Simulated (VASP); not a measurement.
# Ta2O5 (Pbam) in VASP: single point with PBEsol

Aim: the single point of Ta2O5 with PBEsol.

Everything below comes from runs of VASP 6.6.1. Logs are shortened: lines on timing, memory, paths and dates and some standing lists are left out, and cuts for length are marked.

## 1. The cell of the first run

It takes space group Pbam (No. 55, orthorhombic). Conventional cell: a = 6.113 Å, b = 7.161 Å, c = 3.691 Å, α = 90.00°, β = 90.00°, γ = 90.00°. Ta (site symmetry m) has 6 O at 1.89 to 2.04 Å within 2.5 Å. Within 2.5 Å of O (site symmetry m) lie 2 Ta at 1.89 Å. Within 2.5 Å of O (site symmetry 2/m) lie 2 Ta at 1.92 Å. Within 2.6 Å of O (site symmetry m) lie 3 Ta at 1.99 to 2.04 Å and 4 O at 2.38 to 2.59 Å.

## 2. Single point, PBEsol (volume scaled by 0.94, then relaxed in part)

INCAR

```
SYSTEM = Ta2O5
PREC = Accurate
ENCUT = 520
EDIFF = 1E-7
ISMEAR = 0
SIGMA = 0.02
LREAL = .False.
LASPH = .True.
NELM = 60
ALGO = Normal
ISIF = 2
LWAVE = .False.
LCHARG = .False.
GGA = PS
NBANDS = 65
```

KPOINTS

```
regular mesh
0
Gamma
  6 8 4
  0 0 0
```

POSCAR

```
Ta2O5
1.0
    6.1132649678      0.0000000000      0.0000544789
    0.0000000000      3.6911452233      0.0000000000
   -0.0000638126      0.0000000000      7.1606347879
Ta O
4 10
Direct
   -0.0225172566      0.0000000000     -0.0164148896
    0.0332316852      0.0000000000      0.4835851104
    0.5332316852      0.0000000000      0.2318436039
    0.4774827434      0.0000000000      0.7318436039
   -0.0572686358      0.5000000000     -0.0686013980
    0.0679830643      0.5000000000      0.4313986020
    0.5679830643      0.5000000000      0.2840301123
    0.4427313642      0.5000000000      0.7840301123
    0.2553572143      0.0000000000      0.1077143571
    0.8659941587      0.0000000000      0.2445708326
    0.7553572143      0.0000000000      0.6077143571
    0.3659941587      0.0000000000      0.4708578816
    0.1447202698      0.0000000000      0.7445708326
    0.6447202698      0.0000000000      0.9708578816
```

Potentials or basis: VASP PAW PBE potentials, release 64 (Ta_pv, O).

Launch:

```bash
$ cat potpaw_PBE.64/Ta_pv/POTCAR potpaw_PBE.64/O/POTCAR > POTCAR
$ mpirun -np 1 vasp_std > vasp.out
```

OUTCAR:

```text
SYSTEM = Ta2O5
   PREC = Accurate
   ENCUT = 520
   EDIFF = 1E-7
   ISMEAR = 0
   LREAL = .False.
   LASPH = .True.
   NELM = 60
   ISIF = 2
   GGA = PS

 ion  position               nearest neighbor table
   1  0.977  0.000  0.984-   5 1.89   5 1.89   9 1.92  10 1.99  13 1.99  14 2.04   3 3.25   4 3.55
                             4 3.55   2 3.60   2 3.60
   2  0.033  0.000  0.484-   6 1.89   6 1.89  11 1.92  13 1.99  10 1.99  12 2.04   4 3.25   3 3.55
                             3 3.55   1 3.60   1 3.60
   3  0.533  0.000  0.232-   7 1.89   7 1.89   9 1.92  14 1.99  12 1.99  10 2.04   1 3.25   2 3.55
                             2 3.55   4 3.60   4 3.60
   4  0.477  0.000  0.732-   8 1.89   8 1.89  11 1.92  12 1.99  14 1.99  13 2.04   2 3.25   1 3.55
                             1 3.55   3 3.60   3 3.60
   5  0.943  0.500  0.931-   1 1.89   1 1.89
   6  0.068  0.500  0.431-   2 1.89   2 1.89
   7  0.568  0.500  0.284-   3 1.89   3 1.89
   8  0.443  0.500  0.784-   4 1.89   4 1.89
   9  0.255  0.000  0.108-   1 1.92   3 1.92
  10  0.866  0.000  0.245-   1 1.99   2 1.99   3 2.04
  11  0.755  0.000  0.608-   2 1.92   4 1.92
  12  0.366  0.000  0.471-   4 1.99   3 1.99   2 2.04
  13  0.145  0.000  0.745-   2 1.99   1 1.99   4 2.04
  14  0.645  0.000  0.971-   3 1.99   4 1.99   1 2.04

  LATTYP: Found a simple orthorhombic cell.
 ALAT       =     3.6911452233
 B/A-ratio  =     1.6561973583
 C/A-ratio  =     1.9399493531

  Lattice vectors:

 A1 = (   0.0000000000,  -3.6911452233,   0.0000000000)
 A2 = (   6.1132649678,   0.0000000000,   0.0000544789)
 A3 = (  -0.0000638126,   0.0000000000,   7.1606347879)

Analysis of symmetry for initial positions (statically):
=====================================================================
 Subroutine PRICEL returns:
 Original cell was already a primitive cell.

 Routine SETGRP: Setting up the symmetry group for a
 simple orthorhombic supercell.

 Subroutine GETGRP returns: Found  8 space group operations
 (whereof  2 operations were pure point group operations)
 out of a pool of  8 trial point group operations.

The static configuration has the point symmetry C_1h.
 The point group associated with its full space group is D_2h.

Analysis of symmetry for dynamics (positions and initial velocities):
=====================================================================
 Subroutine PRICEL returns:
 Original cell was already a primitive cell.

 Routine SETGRP: Setting up the symmetry group for a
 simple orthorhombic supercell.

 Subroutine GETGRP returns: Found  8 space group operations
 (whereof  2 operations were pure point group operations)
 out of a pool of  8 trial point group operations.

The dynamic configuration has the point symmetry C_1h.
 The point group associated with its full space group is D_2h.

 Subroutine INISYM returns: Found  8 space group operations
 (whereof  2 operations are pure point group operations),
 and found     1 'primitive' translations

----------------------------------------------------------------------------------------

                                     Primitive cell

  volume of cell :     161.5794

  direct lattice vectors                    reciprocal lattice vectors
     6.113264968  0.000000000  0.000054479     0.163578710  0.000000000  0.000001458
     0.000000000  3.691145223  0.000000000     0.000000000  0.270918628  0.000000000
    -0.000063813  0.000000000  7.160634788    -0.000001245  0.000000000  0.139652423

  length of vectors
     6.113264968  3.691145223  7.160634788     0.163578710  0.270918628  0.139652423

  position of ions in fractional coordinates (direct lattice)
     0.977482743  0.000000000  0.983585110
     0.033231685  0.000000000  0.483585110
     0.533231685  0.000000000  0.231843604
     0.477482743  0.000000000  0.731843604
     0.942731364  0.500000000  0.931398602
     0.067983064  0.500000000  0.431398602
     0.567983064  0.500000000  0.284030112
     0.442731364  0.500000000  0.784030112
     0.255357214  0.000000000  0.107714357
     0.865994159  0.000000000  0.244570833
     0.755357214  0.000000000  0.607714357
[... 32 lines left out ...]
     0.027263118  0.000000000  0.000000243     0.166666667  0.000000000 -0.000000000
     0.000000000  0.033864829  0.000000000     0.000000000  0.125000000  0.000000000
    -0.000000311  0.000000000  0.034913106     0.000000000  0.000000000  0.250000000

  Length of vectors
     0.027263118  0.033864829  0.034913106

  Shift w.r.t. Gamma in fractional coordinates (k-lattice)
     0.000000000  0.000000000  0.000000000

 Subroutine IBZKPT returns following result:
 ===========================================

 Found     60 irreducible k-points:

 Following reciprocal coordinates:
            Coordinates               Weight
  0.000000  0.000000  0.000000      1.000000
  0.166667  0.000000  0.000000      2.000000
  0.333333  0.000000  0.000000      2.000000
  0.500000  0.000000  0.000000      1.000000
  0.000000  0.125000  0.000000      2.000000
  0.166667  0.125000  0.000000      4.000000
[... 16 lines left out ...]
  0.333333  0.000000  0.250000      4.000000
  0.500000  0.000000  0.250000      2.000000
 [... further k-points ...]
   k-points           NKPTS =     60   k-points in BZ     NKDIM =     60   number of bands    NBANDS=     65
   number of dos      NEDOS =    301   number of ions     NIONS =     14
   total plane-waves  NPLWV =  72576
   dimension x,y,z NGX =    48 NGY =   28 NGZ =   54
   dimension x,y,z NGXF=    96 NGYF=   56 NGZF=  108
   ions per type =               4  10
   NGX,Y,Z   is equivalent  to a cutoff of  13.05, 12.61, 12.54 a.u.
   NGXF,Y,Z  is equivalent  to a cutoff of  26.11, 25.22, 25.07 a.u.
 SYSTEM =  Ta2O5
   PREC   = accura    normal or accurate (medium, high low for compatibility)
   ISTART =      0    job   : 0-new  1-cont  2-samecut
   ICHARG =      2    charge: 1-file 2-atom 10-const
   ISPIN  =      1    spin polarized calculation?
   LNONCOLLINEAR =      F non collinear calculations
   LSORBIT =      F    spin-orbit coupling
   LASPH  =      T    aspherical Exc in radial PAW
   ENCUT  =  520.0 eV  38.22 Ry    6.18 a.u.  11.37  6.86 13.31*2*pi/ulx,y,z
   NELM   =     60;   NELMIN=  2; NELMDL= -5     # of ELM steps
   EDIFF  = 0.1E-06   stopping-criterion for ELM
   LREAL  =      F    real-space projection
   EDIFFG = 0.1E-05   stopping-criterion for IOM
   NSW    =      0    number of steps for IOM
   IBRION =     -1    ionic relax: 0-MD 1-quasi-New 2-CG
   NFREE  =      0    steps in history (QN), initial steepest desc. (CG)
   ISIF   =      2    stress and relaxation
   ISYM   =      2    0-nonsym 1-usesym 2-fastsym
   POTIM  = 0.5000    time-step for ionic-motion
   TEBEG  =    0.0;   TEEND  =   0.0 temperature during run
   PSTRESS=    0.0 pullay stress
   NELECT =     104.0000    total number of electrons
   NUPDOWN=      -1.0000    fix difference up-down
   EMIN   =  10.00;   EMAX   =-10.00  energy-range for DOS
   EFERMI =   0.00;   METHOD = LEGACY
   ISMEAR =     0;   SIGMA  =   0.02  broadening in eV -4-tet -1-fermi 0-gaus
   EFERMI_NEDOS =   21; number of points for ismear=-14 and -15
   IALGO  =     38    algorithm
   IMIX   =      4    mixing-type and parameters
     AMIX     =   0.40;   BMIX     =  1.00
     AMIX_MAG =   1.60;   BMIX_MAG =  1.00
  volume/ion in A,a.u.               =      11.54        77.89
  Fermi-wavevector in a.u.,A,eV,Ry     =   1.413483  2.671096 27.183553  1.997935
  Thomas-Fermi vector in A             =   2.535124
   LORBIT       =      0    0 simple, 1 ext, 2 COOP (PROOUT), +10 PAW based schemes
   GGA     = PS    functional components
   LHFCALC =     F    Hartree Fock is set to
   AEXX    =    0.0000 exact exchange contribution
   IVDW    =     0    specifies the selected vdW correction
   LEPSILON=     F    determine dielectric tensor
   LRPA    =     F    only Hartree local field effects (RPA)
 non-spin polarized calculation
 Gauss-broadening in eV      SIGMA  =   0.02
  energy-cutoff  :      520.00
  volume of cell :      161.58
 maximum number of plane-waves:      4380
 NGX is ok and might be reduce to    48
   NGX = 23   NGY = 13   NGZ = 27

 number of electron     103.9999983 magnetization

 Free energy of the ion-electron system (eV)
  ---------------------------------------------------
  ext. energy  EPLUGINS =         0.00000000
  ---------------------------------------------------
  free energy    TOTEN  =      -141.64552982 eV

  energy without entropy =     -141.64552982  energy(sigma->0) =     -141.64552982

 E-fermi :   2.7832     XC(G=0): -11.3664

 val. band max:        2.6009797339   @ k =   0.0000   0.5000   0.0000
 cond. band min:       4.7901794589   @ k =   0.0000   0.5000   0.0000
 fundamental gap:      2.1891997250
 Fermi energy:         2.7831645792

 k-point     1 :       0.0000    0.0000    0.0000
  band No.  band energies     occupation
      1     -32.1236      2.00000
      2     -32.0255      2.00000
      3     -32.0025      2.00000
      4     -31.9513      2.00000
      5     -31.9174      2.00000
      6     -31.8789      2.00000
[... 1597 lines left out ...]
     63       8.7246      0.00000
     64       8.7246      0.00000

 [... further k-points ...]

 [bands above 64 left out]

------------------------ aborting loop because EDIFF is reached ----------------------------------------

  FORCE on cell =-STRESS in cart. coord.  units (eV):
  Direction    XX          YY          ZZ          XY          YZ          ZX
  --------------------------------------------------------------------------------------
  -------------------------------------------------------------------------------------
  Total       14.0797273     14.6172789     13.8374960     -0.0000000      0.0000000      0.0000022
  in kB      139.6107785    144.9409951    137.2088786     -0.0000000      0.0000000      0.0000214
  external PRESSURE =     140.5868841 kB  Pullay stress =       0.0000000 kB

 VOLUME and BASIS-vectors are now :
 -----------------------------------------------------------------------------
  energy-cutoff  :      520.00
  volume of cell :      161.58
      direct lattice vectors                 reciprocal lattice vectors
     6.113264968  0.000000000  0.000054479     0.163578710  0.000000000  0.000001458
     0.000000000  3.691145223  0.000000000     0.000000000  0.270918628  0.000000000
    -0.000063813  0.000000000  7.160634788    -0.000001245  0.000000000  0.139652423

 POSITION                                       TOTAL-FORCE (eV/Angst)
 -----------------------------------------------------------------------------------
      5.97555      0.00000      7.04315        -0.011813      0.000000     -0.014897
      0.20312      0.00000      3.46278         0.011813      0.000000     -0.014897
      3.25977      0.00000      1.66018         0.011813      0.000000      0.014897
      2.91893      0.00000      5.24049        -0.011813      0.000000      0.014897
      5.76311      1.84557      6.66946        -0.023276     -0.000000     -0.038675
      0.41557      1.84557      3.08909         0.023277     -0.000000     -0.038675
      3.47221      1.84557      2.03387         0.023276      0.000000      0.038675
      2.70648      1.84557      5.61418        -0.023277     -0.000000      0.038675
      1.56106      0.00000      0.77132         0.000000      0.000000     -0.000000
      5.29404      0.00000      1.75133        -0.000411      0.000000      0.012925
      4.61766      0.00000      4.35166         0.000000      0.000000     -0.000000
      2.23739      0.00000      3.37166        -0.000411      0.000000     -0.012925
      0.88467      0.00000      5.33161         0.000411      0.000000      0.012925
      3.94128      0.00000      6.95199         0.000411      0.000000     -0.012925
 -----------------------------------------------------------------------------------
    total drift:                               -0.000001      0.000000     -0.000036

  FREE ENERGIE OF THE ION-ELECTRON SYSTEM (eV)
  ---------------------------------------------------
  free  energy   TOTEN  =      -141.6455298215 eV

  energy  without entropy=     -141.6455298215  energy(sigma->0) =     -141.64552982
```

It took 20 min on 1 thread of AMD EPYC 7R13, shared host; peak memory 0.51 GiB.

Results:

```
Free energy            : -141.6455 eV
Pressure               : 14.1 GPa
Largest force          : 0.045 eV/Å
Band gap on the k mesh : 2.19 eV, direct
```

Forces on the atoms (eV/Å):
```
Ta  -0.012  0.000 -0.015
Ta   0.012  0.000 -0.015
Ta   0.012  0.000  0.015
Ta  -0.012  0.000  0.015
O   -0.023  0.000 -0.039
O    0.023  0.000 -0.039
O    0.023  0.000  0.039
O   -0.023  0.000  0.039
O    0.000  0.000  0.000
O    0.000  0.000  0.013
O    0.000  0.000  0.000
O    0.000  0.000 -0.013
O    0.000  0.000  0.013
O    0.000  0.000 -0.013
```

Levels at points of the mesh, in eV from the valence-band top:
| k point | band 48 | band 49 | band 50 | band 51 | band 52 | band 53 | band 54 | band 55 | band 56 | band 57 |
| --- | --- | --- | --- | --- | --- | --- | --- | --- | --- | --- |
| (0.00, 0.00, 0.00) | -1.56 | -1.24 | -1.00 | -0.97 | -0.81 | 2.71 | 2.72 | 2.95 | 3.05 | 3.49 |
| (0.50, 0.00, 0.00) | -1.45 | -1.36 | -1.36 | -1.23 | -1.23 | 2.64 | 2.64 | 3.51 | 3.51 | 3.97 |
| (0.00, 0.50, 0.00) | -1.13 | -1.09 | -0.86 | -0.73 | 0.00 | 2.19 | 3.26 | 4.48 | 4.61 | 4.73 |
| (0.50, 0.50, 0.00) | -1.61 | -1.09 | -1.09 | -0.35 | -0.35 | 3.32 | 3.32 | 4.16 | 4.16 | 4.32 |
| (0.00, 0.00, 0.50) | -1.65 | -0.96 | -0.96 | -0.91 | -0.91 | 2.56 | 2.56 | 4.02 | 4.02 | 4.46 |
| (0.50, 0.00, 0.50) | -1.25 | -1.22 | -1.22 | -1.08 | -1.08 | 3.37 | 3.37 | 3.40 | 3.40 | 3.47 |
| (0.00, 0.50, 0.50) | -1.47 | -1.07 | -1.07 | -0.24 | -0.24 | 3.67 | 3.67 | 4.29 | 4.29 | 4.65 |
| (0.50, 0.50, 0.50) | -1.51 | -0.79 | -0.79 | -0.59 | -0.59 | 3.28 | 3.28 | 4.40 | 4.40 | 4.69 |

Caveat: the PAW data sets were made with another functional, which shifts forces and pressure a little; spin-orbit coupling is left out, which moves the levels of the heavy elements. A k mesh can miss the band edges.
